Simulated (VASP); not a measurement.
# In8BAs8Cl3 in VASP: further runs

In8BAs8Cl3 is run at these levels: PBE; tasks: single point.

Program: VASP 6.6.1. These are calculated values, not measurements. Logs are shortened: lines on timing, memory, paths and dates and some standing lists are left out, and cuts for length are marked.

### Step 1. The cell of the first run

The cell holds a slab with vacuum, 20 atoms: a = 8.637 Å, b = 6.107 Å, c = 19.478 Å, α = 90.00°, β = 90.00°, γ = 90.00°.

### Step 2. Single point, PBE

INCAR reads:

```
SYSTEM = In8BAs8Cl3
  ALGO = Normal
  EDIFF = 1E-6
  ENCUT = 520
  GGA = PE
  ISIF = 2
  ISMEAR = -1
  LASPH = .TRUE.
  LCHARG = .TRUE.
  LELF = .TRUE.
  LREAL = Auto
  LVHAR = .TRUE.
  LWAVE = .FALSE.
  NBANDS = 100
  NELM = 80
  PREC = Accurate
  SIGMA = 0.1
```

KPOINTS reads:

```
k-points
0
G
  1 2 1
  0 0 0
```

POSCAR reads:

```
In8BAs8Cl3
1.0
    8.6367770000      0.0000000000      0.0000000000
    0.0000000000      6.1071230000      0.0000000000
    0.0000000000      0.0000000000     19.4775820000
In As B Cl
8 8 1 3
Direct
   -0.0111268359      0.8165874504      0.1605230054
    0.2500006658      0.2500031521      0.0513410751
    0.7500019973      0.2500031521      0.0513410751
    0.5064273397      0.8499746935      0.1685732859
    0.5041000827      0.7763884893      0.3758834130
    0.7375436462      0.3346583981      0.2799782848
    0.2423357695      0.3495754056      0.2726057064
   -0.0081280320      0.8189289785      0.3630532784
    0.0000000000      0.0000000000      0.0513410751
    0.7424991985      0.5626544610      0.1522365559
    0.2380980776      0.5639480325      0.1486734852
    0.5000013315      0.0000000000      0.0513410751
    0.4913985854      0.0858505715      0.2786536850
    0.2265081060      0.5907200494      0.4127925119
    0.7372310296      0.5444953377      0.3886981454
    0.0055344719      0.0706224518      0.2662240108
    0.6256384760      0.6991835599      0.5780697008
    0.4470880746      0.8297687798      0.5511567093
    0.6110033870      0.4228668720      0.5773252553
    0.8109043455      0.8306857419      0.5989347138
```

Potentials or basis: VASP PAW PBE potentials, release 64 (In_d, As, B, Cl).

The run is started by

```
$ cat potpaw_PBE.64/In_d/POTCAR potpaw_PBE.64/As/POTCAR potpaw_PBE.64/B/POTCAR potpaw_PBE.64/Cl/POTCAR > POTCAR
$ mpirun -np 1 vasp_std > vasp.out
```

OUTCAR:

```text
SYSTEM = In8BAs8Cl3
   EDIFF = 1E-6
   ENCUT = 520
   GGA = PE
   ISIF = 2
   ISMEAR = -1
   LASPH = .TRUE.
   LREAL = Auto
   NELM = 80
   PREC = Accurate

 ion  position               nearest neighbor table
   1  0.989  0.817  0.161-   9 2.41  16 2.58  10 2.64  11 2.66   8 3.94   3 3.97
   2  0.250  0.250  0.051-  12 2.64   9 2.64  11 2.70   4 4.01
   3  0.750  0.250  0.051-   9 2.64  12 2.64  10 2.74   4 3.95   1 3.97
   4  0.506  0.850  0.169-  12 2.46  13 2.59  10 2.71  11 2.93   3 3.95   2 4.01
   5  0.504  0.776  0.376-  15 2.47  13 2.68  14 2.75   6 3.85   7 3.99
   6  0.738  0.335  0.280-  15 2.48  13 2.61  16 2.83  10 2.85   5 3.85   8 4.02
   7  0.242  0.350  0.273-  16 2.66  13 2.69  11 2.75  14 3.11   5 3.99   8 4.00
   8  0.992  0.819  0.363-  16 2.44  14 2.64  15 2.81   1 3.94   7 4.00   6 4.02
   9  0.000  0.000  0.051-   1 2.41   3 2.64   2 2.64
  10  0.742  0.563  0.152-   1 2.64   4 2.71   3 2.74   6 2.85
  11  0.238  0.564  0.149-   1 2.66   2 2.70   7 2.75   4 2.93
  12  0.500  0.000  0.051-   4 2.46   2 2.64   3 2.64
  13  0.491  0.086  0.279-   4 2.59   6 2.61   5 2.68   7 2.69
  14  0.227  0.591  0.413-   8 2.64   5 2.75   7 3.11
  15  0.737  0.544  0.389-   5 2.47   6 2.48   8 2.81
  16  0.006  0.071  0.266-   8 2.44   1 2.58   7 2.66   6 2.83
  17  0.626  0.699  0.578-  19 1.69  18 1.81  20 1.84
  18  0.447  0.830  0.551-  17 1.81
  19  0.611  0.423  0.577-  17 1.69
  20  0.811  0.831  0.599-  17 1.84

  LATTYP: Found a simple orthorhombic cell.
 ALAT       =     6.1071230000
 B/A-ratio  =     1.4142136977
 C/A-ratio  =     3.1893220425

  Lattice vectors:

 A1 = (   0.0000000000,  -6.1071230000,   0.0000000000)
 A2 = (   8.6367770000,   0.0000000000,   0.0000000000)
 A3 = (   0.0000000000,   0.0000000000,  19.4775820000)

Analysis of symmetry for initial positions (statically):
=====================================================================
 Subroutine PRICEL returns:
 Original cell was already a primitive cell.

 Routine SETGRP: Setting up the symmetry group for a
 simple orthorhombic supercell.

 Subroutine GETGRP returns: Found  1 space group operations
 (whereof  1 operations were pure point group operations)
 out of a pool of  8 trial point group operations.

The static configuration has the point symmetry C_1 .

Analysis of symmetry for dynamics (positions and initial velocities):
=====================================================================
 Subroutine PRICEL returns:
 Original cell was already a primitive cell.

 Routine SETGRP: Setting up the symmetry group for a
 simple orthorhombic supercell.

 Subroutine GETGRP returns: Found  1 space group operations
 (whereof  1 operations were pure point group operations)
 out of a pool of  8 trial point group operations.

The dynamic configuration has the point symmetry C_1 .

 Subroutine INISYM returns: Found  1 space group operations
 (whereof  1 operations are pure point group operations),
 and found     1 'primitive' translations

----------------------------------------------------------------------------------------

                                     Primitive cell

  volume of cell :    1027.3618

  direct lattice vectors                    reciprocal lattice vectors
     8.636777000  0.000000000  0.000000000     0.115783932  0.000000000  0.000000000
     0.000000000  6.107123000  0.000000000     0.000000000  0.163743222  0.000000000
     0.000000000  0.000000000 19.477582000     0.000000000  0.000000000  0.051341075

  length of vectors
     8.636777000  6.107123000 19.477582000     0.115783932  0.163743222  0.051341075

  position of ions in fractional coordinates (direct lattice)
     0.988873164  0.816587450  0.160523005
     0.250000666  0.250003152  0.051341075
     0.750001997  0.250003152  0.051341075
     0.506427340  0.849974694  0.168573286
     0.504100083  0.776388489  0.375883413
     0.737543646  0.334658398  0.279978285
[... 12 lines left out ...]
     0.611003387  0.422866872  0.577325255
     0.810904345  0.830685742  0.598934714

  ion indices of the primitive-cell ions
   primitive index   ion index
                 1           1
                 2           2
                 3           3
                 4           4
                 5           5
                 6           6
[... 12 lines left out ...]
                19          19
                20          20

----------------------------------------------------------------------------------------

 KPOINTS: k-points

Automatic generation of k-mesh.
 Grid dimensions read from file:
 generate k-points for:    1    2    1

 Generating k-lattice:

  Cartesian coordinates                     Fractional coordinates (reciprocal lattice)
     0.115783932  0.000000000  0.000000000     1.000000000  0.000000000  0.000000000
     0.000000000  0.081871611  0.000000000     0.000000000  0.500000000  0.000000000
     0.000000000  0.000000000  0.051341075     0.000000000  0.000000000  1.000000000

  Length of vectors
     0.115783932  0.081871611  0.051341075

  Shift w.r.t. Gamma in fractional coordinates (k-lattice)
     0.000000000  0.000000000  0.000000000

 Subroutine IBZKPT returns following result:
 ===========================================

 Found      2 irreducible k-points:

 Following reciprocal coordinates:
            Coordinates               Weight
  0.000000  0.000000  0.000000      1.000000
  0.000000  0.500000  0.000000      1.000000
   k-points           NKPTS =      2   k-points in BZ     NKDIM =      2   number of bands    NBANDS=    100
   number of dos      NEDOS =    301   number of ions     NIONS =     20
   total plane-waves  NPLWV = 460800
   dimension x,y,z NGX =    64 NGY =   48 NGZ =  150
   dimension x,y,z NGXF=   128 NGYF=   96 NGZF=  300
   ions per type =               8   8   1   3
   NGX,Y,Z   is equivalent  to a cutoff of  12.32, 13.07, 12.80 a.u.
   NGXF,Y,Z  is equivalent  to a cutoff of  24.64, 26.13, 25.61 a.u.
 SYSTEM =  In8BAs8Cl3
   PREC   = accura    normal or accurate (medium, high low for compatibility)
   ISTART =      0    job   : 0-new  1-cont  2-samecut
   ICHARG =      2    charge: 1-file 2-atom 10-const
   ISPIN  =      1    spin polarized calculation?
   LNONCOLLINEAR =      F non collinear calculations
   LSORBIT =      F    spin-orbit coupling
   LASPH  =      T    aspherical Exc in radial PAW
   ENCUT  =  520.0 eV  38.22 Ry    6.18 a.u.  16.06 11.36 36.22*2*pi/ulx,y,z
   NELM   =     80;   NELMIN=  2; NELMDL= -5     # of ELM steps
   EDIFF  = 0.1E-05   stopping-criterion for ELM
   LREAL  =      T    real-space projection
   EDIFFG = 0.1E-04   stopping-criterion for IOM
   NSW    =      0    number of steps for IOM
   IBRION =     -1    ionic relax: 0-MD 1-quasi-New 2-CG
   NFREE  =      0    steps in history (QN), initial steepest desc. (CG)
   ISIF   =      2    stress and relaxation
   ISYM   =      2    0-nonsym 1-usesym 2-fastsym
   POTIM  = 0.5000    time-step for ionic-motion
   TEBEG  =    0.0;   TEEND  =   0.0 temperature during run
   PSTRESS=    0.0 pullay stress
   NELECT =     168.0000    total number of electrons
   NUPDOWN=      -1.0000    fix difference up-down
   EMIN   =  10.00;   EMAX   =-10.00  energy-range for DOS
   EFERMI =   0.00;   METHOD = LEGACY
   ISMEAR =    -1;   SIGMA  =   0.10  broadening in eV -4-tet -1-fermi 0-gaus
   EFERMI_NEDOS =   21; number of points for ismear=-14 and -15
   IALGO  =     38    algorithm
   IMIX   =      4    mixing-type and parameters
     AMIX     =   0.40;   BMIX     =  1.00
     AMIX_MAG =   1.60;   BMIX_MAG =  1.00
  volume/ion in A,a.u.               =      51.37       346.65
  Fermi-wavevector in a.u.,A,eV,Ry     =   0.895234  1.691748 10.904317  0.801445
  Thomas-Fermi vector in A             =   2.017541
   LORBIT       =      0    0 simple, 1 ext, 2 COOP (PROOUT), +10 PAW based schemes
   GGA     = PE    functional components
   LHFCALC =     F    Hartree Fock is set to
   AEXX    =    0.0000 exact exchange contribution
   IVDW    =     0    specifies the selected vdW correction
   LEPSILON=     F    determine dielectric tensor
   LRPA    =     F    only Hartree local field effects (RPA)
 non-spin polarized calculation
  energy-cutoff  :      520.00
  volume of cell :     1027.36
 maximum number of plane-waves:     27686
   NGX = 33   NGY = 23   NGZ = 73

 number of electron     168.0000012 magnetization

 Free energy of the ion-electron system (eV)
  ---------------------------------------------------
  ext. energy  EPLUGINS =         0.00000000
  ---------------------------------------------------
  free energy    TOTEN  =       -69.90553034 eV

  energy without entropy =      -69.78053177  energy(sigma->0) =      -69.84303105

 E-fermi :   0.3153     XC(G=0):  -5.5527

 val. band max:        0.1918480685   @ k =   0.0000   0.0000   0.0000
 cond. band min:       0.4736955393   @ k =   0.0000   0.0000   0.0000
 fundamental gap:      0.2818474708
 Fermi energy:         0.3153253975

 k-point     1 :       0.0000    0.0000    0.0000
  band No.  band energies     occupation
      1     -18.0161      2.00000
      2     -16.7148      2.00000
      3     -16.6725      2.00000
      4     -14.6321      2.00000
      5     -14.6249      2.00000
      6     -14.5551      2.00000
[... 88 lines left out ...]
     95       2.6068      0.00000
     96       2.6385      0.00000

 k-point     2 :       0.0000    0.5000    0.0000
  band No.  band energies     occupation
      1     -17.9899      2.00000
      2     -16.7436      2.00000
      3     -16.6864      2.00000
      4     -14.6365      2.00000
      5     -14.6218      2.00000
      6     -14.5386      2.00000
[... 88 lines left out ...]
     95       3.0429      0.00000
     96       3.2498      0.00000
 [bands above 96 left out]

------------------------ aborting loop because EDIFF is reached ----------------------------------------

  FORCE on cell =-STRESS in cart. coord.  units (eV):
  Direction    XX          YY          ZZ          XY          YZ          ZX
  --------------------------------------------------------------------------------------
  -------------------------------------------------------------------------------------
  Total        5.4986400      3.8608531      9.6667573     -2.1441497     -4.2416059      0.3851810
  in kB        8.5751645      6.0210253     15.0753701     -3.3438152     -6.6148116      0.6006922
  external PRESSURE =       9.8905199 kB  Pullay stress =       0.0000000 kB

 VOLUME and BASIS-vectors are now :
 -----------------------------------------------------------------------------
  energy-cutoff  :      520.00
  volume of cell :     1027.36
      direct lattice vectors                 reciprocal lattice vectors
     8.636777000  0.000000000  0.000000000     0.115783932  0.000000000  0.000000000
     0.000000000  6.107123000  0.000000000     0.000000000  0.163743222  0.000000000
     0.000000000  0.000000000 19.477582000     0.000000000  0.000000000  0.051341075

 POSITION                                       TOTAL-FORCE (eV/Angst)
 -----------------------------------------------------------------------------------
      8.54068      4.98700      3.12660        -0.030416     -1.084289      1.180954
      2.15920      1.52680      1.00000        -0.006014     -0.063776      0.766195
      6.47760      1.52680      1.00000         0.022922      0.080036      0.745040
      4.37390      5.19090      3.28340        -0.440737     -1.044770      0.619002
      4.35380      4.74150      7.32130        -1.822095      0.510131     -0.457413
      6.37000      2.04380      5.45330         0.600911     -0.347968     -1.624082
[... 12 lines left out ...]
      5.27710      2.58250     11.24490         0.297787     -1.159641      0.281111
      7.00360      5.07310     11.66580        -1.780545     -0.482130     -0.409771
 -----------------------------------------------------------------------------------
    total drift:                               -0.005728      0.012343      0.012896

  FREE ENERGIE OF THE ION-ELECTRON SYSTEM (eV)
  ---------------------------------------------------
  free  energy   TOTEN  =       -69.9055303408 eV

  energy  without entropy=      -69.7805317662  energy(sigma->0) =      -69.84303105
```

It took 6.9 min on 1 thread of Intel Xeon Platinum 8259CL at 2.50GHz (Skylake/Cascade Lake), shared host; peak memory 0.95 GiB.

What came out:

- Free energy: -69.9055 eV
- Largest force: 2.874 eV/Å
- Band gap on the k mesh: 0.28 eV

Forces in eV/Å, atoms in the order of the input:
```
In  -0.030 -1.084  1.181
In  -0.006 -0.064  0.766
In   0.023  0.080  0.745
In  -0.441 -1.045  0.619
In  -1.822  0.510 -0.457
In   0.601 -0.348 -1.624
In   0.083  0.517  0.509
In  -0.081 -1.427  1.073
As   0.003  1.089 -2.659
As  -0.203 -0.365  0.430
As   0.695  0.161  0.407
As  -0.068  0.555 -2.006
As  -0.156 -0.123  0.684
As   0.515 -0.189 -0.722
As   1.560  0.187  1.084
As  -0.755  1.523 -0.241
B    0.296  1.362 -0.192
Cl   1.268  0.302  0.532
Cl   0.298 -1.160  0.281
Cl  -1.781 -0.482 -0.410
```

Levels at points of the mesh, in eV from the valence-band top:
```csv
k point,band 81,band 82,band 83,band 84,band 85,band 86,band 87,band 88
"(0.00, 0.00, 0.00)",-0.87,-0.79,-0.52,0.00,0.28,0.76,1.12,1.19
"(0.00, 0.50, 0.00)",-0.96,-0.87,-0.75,-0.64,0.41,0.76,0.91,1.12
```

Caveat: the k points lie up to 0.73 Å⁻¹ apart; the atoms stand as in a frame of molecular dynamics; spin-orbit coupling is left out, which moves the levels of the heavy elements.

### Step 3. Single point, PBE

INCAR reads:

```
SYSTEM = In8BAs8Cl3
ALGO     = Normal         ! electronic algorithm
EDIFF    = 1E-6           ! SCF threshold, eV
ENCUT    = 520            ! plane-wave cutoff, eV
GGA      = PE             ! functional
ISIF     = 2              ! what is computed and relaxed
ISMEAR   = -1             ! smearing method
LASPH    = .True.         ! aspherical terms in the spheres
LCHARG   = .False.        ! write CHGCAR
LREAL    = Auto         
LWAVE    = .False.        ! write WAVECAR
NBANDS   = 100            ! bands
NELM     = 100            ! most SCF steps
PREC     = Accurate       ! precision mode
SIGMA    = 0.1            ! smearing width, eV
```

KPOINTS reads:

```
k-points
0
Gamma
  1 2 1
  0 0 0
```

POSCAR reads:

```
In8BAs8Cl3
1.0
    8.6367770000      0.0000000000      0.0000000000
    0.0000000000      6.1071230000      0.0000000000
    0.0000000000      0.0000000000     19.4775820000
In As B Cl
8 8 1 3
Direct
    0.0065881057      0.7680867079      0.1687786502
    0.2500006658      0.2500031521      0.0513410751
    0.7500019973      0.2500031521      0.0513410751
    0.5004644672      0.8013920794      0.1748420312
    0.4945363299      0.7855417354      0.3771464035
    0.7289293217      0.3407496459      0.2676820973
    0.2450682703      0.3871708495      0.2878642739
   -0.0360666948      0.7973639961      0.3707236350
    0.0000000000      0.0000000000      0.0513410751
    0.7504882898      0.5444625890      0.1530220743
    0.2719301425      0.5411713502      0.1496232951
    0.5000013315      0.0000000000      0.0513410751
    0.4663660993      0.0753873796      0.2861854208
    0.2232777343      0.6160347516      0.4005065927
    0.7287672242      0.5172648398      0.3992281999
   -0.0065186354      0.1171255270      0.2629279137
    0.6468848275      0.6693986678      0.5747941403
    0.4631473060      0.8159161032      0.5625544280
    0.6400883107      0.3871381009      0.5702966621
    0.7959913750      0.8288354435      0.6079091337
```

Potentials or basis: VASP PAW PBE potentials, release 64 (In_d, As, B, Cl).

The run is started by

```
$ cat potpaw_PBE.64/In_d/POTCAR potpaw_PBE.64/As/POTCAR potpaw_PBE.64/B/POTCAR potpaw_PBE.64/Cl/POTCAR > POTCAR
$ mpirun -np 1 vasp_std > vasp.out
```

It took 8.7 min on 1 thread of Intel Xeon Platinum 8259CL at 2.50GHz (Skylake/Cascade Lake), shared host; peak memory 0.95 GiB.

It converged, with:

* Free energy: -70.2224 eV
* Largest force: 1.758 eV/Å
* Band gap on the k mesh: 0.38 eV

Forces on the atoms (eV/Å):
```
In   0.442  0.820 -0.049
In  -0.038 -0.628  0.421
In  -0.043 -0.552  0.529
In   0.375  0.877 -0.188
In   0.109 -0.267  0.262
In  -0.271 -0.632  1.055
In  -0.512 -0.521 -0.564
In  -0.340  0.846 -0.983
As   0.014  0.278 -0.764
As  -0.220  0.551 -0.308
As  -0.820  0.012  0.842
As   0.044  0.198 -0.580
As   0.781  0.620 -0.669
As   0.348 -0.685  0.547
As   0.261  0.173 -0.615
As  -0.113 -1.033  0.854
B   -1.511  0.765  0.471
Cl   0.952 -0.530 -0.113
Cl   0.285  0.028  0.073
Cl   0.257 -0.321 -0.223
```

Levels at points of the mesh, in eV from the valence-band top:
```csv
k point,band 80,band 81,band 82,band 83,band 84,band 85,band 86,band 87,band 88,band 89
"(0.00, 0.00, 0.00)",-0.86,-0.62,-0.45,-0.38,0.00,0.38,0.79,0.94,1.21,1.51
"(0.00, 0.50, 0.00)",-0.85,-0.71,-0.60,-0.59,-0.41,0.57,0.84,0.91,1.24,1.35
```

Caveat: the k points lie up to 0.73 Å⁻¹ apart; the atoms stand as in a frame of molecular dynamics; spin-orbit coupling is left out, which moves the levels of the heavy elements.

(Part 1 of 2 ends here.)
